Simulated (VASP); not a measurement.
# Si (Fd-3m) in VASP: further runs, part 2 of 2

VASP 6.6.1.

## (5) Relaxation of cell and atoms, PBE, target pressure 7 GPa, at which the enthalpy is minimised

This run uses another cell than the first one, of 20.46 Å³/atom, 1.070 times its volume.

INCAR reads:

```
PREC     = Accurate       # precision mode
ENCUT    = 600            # plane-wave cutoff, eV
EDIFF    = 1E-7           # SCF threshold, eV
ISMEAR   = 0              # smearing method
SIGMA    = 0.01           # smearing width, eV
LREAL    = F              # projectors in reciprocal space
LASPH    = T              # aspherical terms in the spheres
NELM     = 100            # most SCF steps
ALGO     = Normal         # electronic algorithm
ISIF     = 3              # what is computed and relaxed
LWAVE    = F              # write WAVECAR
LCHARG   = F              # write CHGCAR
GGA      = PE             # functional
IBRION   = 2              # ionic algorithm
NSW      = 80             # ionic steps
EDIFFG   = -0.001         # ionic threshold
PSTRESS  = 70.0
```

KPOINTS reads:

```
Automatic mesh
0
Gamma
  10 10 10
```

POSCAR reads:

```
Si
1.0
    0.0000000000      2.7350573033      2.7350573033
    2.7350573033      0.0000000000      2.7350573033
    2.7350573033      2.7350573033      0.0000000000
Si
2
Direct
    0.5000000000      0.5000000000      0.5000000000
    0.7500000000      0.7500000000      0.7500000000
```

Potentials or basis: VASP PAW PBE potentials, release 64 (Si).

Command:

```console
$ cat potpaw_PBE.64/Si/POTCAR > POTCAR
$ mpirun -np 1 vasp_std > vasp.out
```

OUTCAR:

```text
PREC = Accurate
   ENCUT = 600
   EDIFF = 1E-7
   ISMEAR = 0
   LREAL = F
   LASPH = T
   NELM = 100
   ISIF = 3
   GGA = PE
   IBRION = 2
   NSW = 80
   EDIFFG = -0.001
   PSTRESS = 70.0

 ion  position               nearest neighbor table
   1  0.500  0.500  0.500-   2 2.37   2 2.37   2 2.37   2 2.37
   2  0.750  0.750  0.750-   1 2.37   1 2.37   1 2.37   1 2.37

  LATTYP: Found a face centered cubic cell.
 ALAT       =     5.4701146066

  Lattice vectors:

 A1 = (   0.0000000000,   2.7350573033,   2.7350573033)
 A2 = (   2.7350573033,   0.0000000000,   2.7350573033)
 A3 = (   2.7350573033,   2.7350573033,   0.0000000000)

Analysis of symmetry for initial positions (statically):
=====================================================================
 Subroutine PRICEL returns:
 Original cell was already a primitive cell.

 Routine SETGRP: Setting up the symmetry group for a
 face centered cubic supercell.

 Subroutine GETGRP returns: Found 48 space group operations
 (whereof 24 operations were pure point group operations)
 out of a pool of 48 trial point group operations.

The static configuration has the point symmetry T_d .
 The point group associated with its full space group is O_h .

Analysis of symmetry for dynamics (positions and initial velocities):
=====================================================================
 Subroutine PRICEL returns:
 Original cell was already a primitive cell.

 Routine SETGRP: Setting up the symmetry group for a
 face centered cubic supercell.

 Subroutine GETGRP returns: Found 48 space group operations
 (whereof 24 operations were pure point group operations)
 out of a pool of 48 trial point group operations.

The dynamic configuration has the point symmetry T_d .
 The point group associated with its full space group is O_h .

 Subroutine INISYM returns: Found 48 space group operations
 (whereof 24 operations are pure point group operations),
 and found     1 'primitive' translations

----------------------------------------------------------------------------------------

                                     Primitive cell

  volume of cell :      40.9194

  direct lattice vectors                    reciprocal lattice vectors
     0.000000000  2.735057303  2.735057303    -0.182811526  0.182811526  0.182811526
     2.735057303  0.000000000  2.735057303     0.182811526 -0.182811526  0.182811526
     2.735057303  2.735057303  0.000000000     0.182811526  0.182811526 -0.182811526

  length of vectors
     3.867955132  3.867955132  3.867955132     0.316638852  0.316638852  0.316638852

  position of ions in fractional coordinates (direct lattice)
     0.500000000  0.500000000  0.500000000
     0.750000000  0.750000000  0.750000000

  ion indices of the primitive-cell ions
   primitive index   ion index
                 1           1
                 2           2

----------------------------------------------------------------------------------------

 KPOINTS: Automatic mesh

[... 25 lines left out ...]
  0.100000  0.000000  0.000000      8.000000
  0.200000  0.000000  0.000000      8.000000
  0.300000  0.000000  0.000000      8.000000
  0.400000  0.000000  0.000000      8.000000
  0.500000  0.000000  0.000000      4.000000
[... 16 lines left out ...]
  0.300000  0.300000  0.000000      6.000000
  0.400000  0.300000  0.000000     24.000000
 [... further k-points ...]
   k-points           NKPTS =     47   k-points in BZ     NKDIM =     47   number of bands    NBANDS=      8
   number of dos      NEDOS =    301   number of ions     NIONS =      2
   total plane-waves  NPLWV =  32768
   dimension x,y,z NGX =    32 NGY =   32 NGZ =   32
   dimension x,y,z NGXF=    64 NGYF=   64 NGZF=   64
   ions per type =               2
   NGX,Y,Z   is equivalent  to a cutoff of  13.75, 13.75, 13.75 a.u.
   NGXF,Y,Z  is equivalent  to a cutoff of  27.51, 27.51, 27.51 a.u.
 SYSTEM =  unknown system
   PREC   = accura    normal or accurate (medium, high low for compatibility)
   ISTART =      0    job   : 0-new  1-cont  2-samecut
   ICHARG =      2    charge: 1-file 2-atom 10-const
   ISPIN  =      1    spin polarized calculation?
   LNONCOLLINEAR =      F non collinear calculations
   LSORBIT =      F    spin-orbit coupling
   LASPH  =      T    aspherical Exc in radial PAW
   ENCUT  =  600.0 eV  44.10 Ry    6.64 a.u.   7.73  7.73  7.73*2*pi/ulx,y,z
   NELM   =    100;   NELMIN=  2; NELMDL= -5     # of ELM steps
   EDIFF  = 0.1E-06   stopping-criterion for ELM
   LREAL  =      F    real-space projection
   EDIFFG = -.1E-02   stopping-criterion for IOM
   NSW    =     80    number of steps for IOM
   IBRION =      2    ionic relax: 0-MD 1-quasi-New 2-CG
   NFREE  =      1    steps in history (QN), initial steepest desc. (CG)
   ISIF   =      3    stress and relaxation
   ISYM   =      2    0-nonsym 1-usesym 2-fastsym
   POTIM  = 0.5000    time-step for ionic-motion
   TEBEG  =    0.0;   TEEND  =   0.0 temperature during run
   PSTRESS=   70.0 pullay stress
   NELECT =       8.0000    total number of electrons
   NUPDOWN=      -1.0000    fix difference up-down
   EMIN   =  10.00;   EMAX   =-10.00  energy-range for DOS
   EFERMI =   0.00;   METHOD = LEGACY
   ISMEAR =     0;   SIGMA  =   0.01  broadening in eV -4-tet -1-fermi 0-gaus
   EFERMI_NEDOS =   21; number of points for ismear=-14 and -15
   IALGO  =     38    algorithm
   IMIX   =      4    mixing-type and parameters
     AMIX     =   0.40;   BMIX     =  1.00
     AMIX_MAG =   1.60;   BMIX_MAG =  1.00
  volume/ion in A,a.u.               =      20.46       138.07
  Fermi-wavevector in a.u.,A,eV,Ry     =   0.950156  1.795535 12.283300  0.902797
  Thomas-Fermi vector in A             =   2.078507
   LORBIT       =      0    0 simple, 1 ext, 2 COOP (PROOUT), +10 PAW based schemes
   GGA     = PE    functional components
   LHFCALC =     F    Hartree Fock is set to
   AEXX    =    0.0000 exact exchange contribution
   IVDW    =     0    specifies the selected vdW correction
   LEPSILON=     F    determine dielectric tensor
   LRPA    =     F    only Hartree local field effects (RPA)
 conjugate gradient relaxation of ions
 non-spin polarized calculation
 Gauss-broadening in eV      SIGMA  =   0.01
  energy-cutoff  :      600.00
  volume of cell :       40.92
 maximum number of plane-waves:      1387
   NGX = 15   NGY = 15   NGZ = 15

--------------------------------------- Ionic step        1  -------------------------------------------

 number of electron       8.0000000 magnetization

 Free energy of the ion-electron system (eV)
  ---------------------------------------------------
  ext. energy  EPLUGINS =         0.00000000
  ---------------------------------------------------
  free energy    TOTEN  =       -10.84932822 eV

  energy without entropy =      -10.84932822  energy(sigma->0) =      -10.84932822

------------------------ aborting loop because EDIFF is reached ----------------------------------------

  FORCE on cell =-STRESS in cart. coord.  units (eV):
  Direction    XX          YY          ZZ          XY          YZ          ZX
  --------------------------------------------------------------------------------------
  -------------------------------------------------------------------------------------
  Total       -0.0171248     -0.0171248     -0.0171248      0.0000000      0.0000000     -0.0000000
  in kB       -0.6705126     -0.6705126     -0.6705126      0.0000000      0.0000000     -0.0000000
  external PRESSURE =     -70.6705126 kB  Pullay stress =      70.0000000 kB
[... 177 lines left out ...]
--------------------------------------- Ionic step        6  -------------------------------------------

 number of electron       8.0000000 magnetization

 Free energy of the ion-electron system (eV)
  ---------------------------------------------------
  ext. energy  EPLUGINS =         0.00000000
  ---------------------------------------------------
  free energy    TOTEN  =       -10.79397888 eV

  energy without entropy =      -10.79397888  energy(sigma->0) =      -10.79397888

 E-fermi :   6.3580     XC(G=0):  -9.5946

 val. band max:        6.3135179056   @ k =   0.0000   0.0000   0.0000
 cond. band min:       6.8091524440   @ k =   0.4000   0.4000   0.0000
 fundamental gap:      0.4956345384
 Fermi energy:         6.3580472263

 k-point     1 :       0.0000    0.0000    0.0000
  band No.  band energies     occupation
      1      -5.9751      2.00000
      2       6.3135      2.00000
      3       6.3135      2.00000
      4       6.3135      2.00000
      5       8.8969      0.00000
      6       8.8969      0.00000
      7       8.8969      0.00000
      8      10.2405      0.00000
[... 243 lines left out ...]
 k-point    24 :       0.4000    0.3000    0.0000
  band No.  band energies     occupation
      1      -3.7216      2.00000
      2       0.8349      2.00000
      3       3.3228      2.00000
      4       3.7719      2.00000
      5       7.3019      0.00000
      6       8.5048      0.00000
      7      13.5018      0.00000
      8      13.5544      0.00000

 [... further k-points ...]
[... 5 lines left out ...]
  --------------------------------------------------------------------------------------
  -------------------------------------------------------------------------------------
  Total        1.6701907      1.6701907      1.6701907     -0.0000000      0.0000000     -0.0000000
  in kB       70.0560134     70.0560134     70.0560134     -0.0000000      0.0000000     -0.0000000
  external PRESSURE =       0.0560134 kB  Pullay stress =      70.0000000 kB
[... 21 lines left out ...]
  energy  without entropy=      -10.7939788831  energy(sigma->0) =      -10.79397888

  enthalpy is  TOTEN    =        -9.1251235622 eV   P V=        1.6688553209

 reached required accuracy - stopping structural energy minimisation
```

Run time: 42 s. Hardware: 1 thread of Intel Xeon 6975P-C (Granite Rapids), shared host; peak memory 0.17 GiB.

Results:

* Free energy: -10.7940 eV
* Relaxed volume: 19.10 Å³/atom
* Relaxed cell: a = 3.780 Å, b = 3.780 Å, c = 3.780 Å, α = 60.00°, β = 60.00°, γ = 60.00°
* Space group after relaxing (to 0.05 Å): Fd-3m (No. 227)
* Energy change on relaxing (the enthalpy is what falls): +27.7 meV/atom
* Ionic steps: 6
* Pressure after relaxing: 7.0 GPa
* Band gap on the k mesh: 0.50 eV, indirect (least direct gap 2.58 eV)

The path:
```tsv
step	energy change (eV)	largest force (eV/Å)	pressure (GPa)	volume (Å³)
1	0.0000	0.0000	-0.07	40.92
2	0.2210	0.0000	15.64	35.80
3	0.0542	0.0000	6.92	38.22
4	0.0565	0.0000	7.09	38.17
5	0.0543	0.0000	6.93	38.22
6	0.0553	0.0000	7.01	38.20
```

Final structure:
```cif
data_structure
_symmetry_space_group_name_H-M 'P 1'
_symmetry_Int_Tables_number 1
_cell_length_a 3.7802
_cell_length_b 3.7802
_cell_length_c 3.7802
_cell_angle_alpha 60.000
_cell_angle_beta 60.000
_cell_angle_gamma 60.000
_cell_volume 38.20
loop_
_atom_site_label
_atom_site_type_symbol
_atom_site_fract_x
_atom_site_fract_y
_atom_site_fract_z
_atom_site_occupancy
Si1 Si 0.50000 0.50000 0.50000 1
Si2 Si 0.75000 0.75000 0.75000 1
```

Levels at points of the mesh, in eV from the valence-band top:
| k point | band 1 | band 2 | band 3 | band 4 | band 5 | band 6 | band 7 | band 8 |
| --- | --- | --- | --- | --- | --- | --- | --- | --- |
| (0.00, 0.00, 0.00) | -12.29 | 0.00 | 0.00 | 0.00 | 2.58 | 2.58 | 2.58 | 3.93 |
| (0.50, 0.00, 0.00) | -9.84 | -7.19 | -1.24 | -1.24 | 1.71 | 3.31 | 3.31 | 7.79 |
| (0.50, 0.50, 0.00) | -7.97 | -7.97 | -2.98 | -2.98 | 0.61 | 0.61 | 10.53 | 10.53 |

Caveat: the cell is relaxed towards a set pressure, so the enthalpy falls and the energy may rise. As with any semilocal functional, this PBE gap is likely too small.

## (6) Summary

```tsv
task	cell	k mesh	cutoff (eV)	smearing	gap on the mesh (eV)	pressure (GPa)
single point	a = 3.781 Å, angles 60.0°, 2 atoms	10 × 10 × 10	520	gaussian 0.01 eV	0.50	6.9
single point	a = 3.868 Å, angles 60.0°, 2 atoms	10 × 10 × 10	520	gaussian 0.02 eV	0.62	-0.1
single point	a = 3.571 Å, angles 60.0°, 2 atoms	12 × 12 × 12	520	gaussian 0.01 eV	0.10	34.9
relaxation of cell and atoms	relaxed to 7 GPa from a = 3.868 Å, angles 60.0°, 2 atoms	10 × 10 × 10	600	gaussian 0.01 eV	0.50	7.0
```

Alike in all rows: level PBE; potentials or basis VASP PAW PBE potentials, release 64 (Si); no spin polarisation.

Caveats: the cell is relaxed towards a set pressure, so the enthalpy falls and the energy may rise (some runs).

Absolute energies hang on the potentials; compare differences alone.
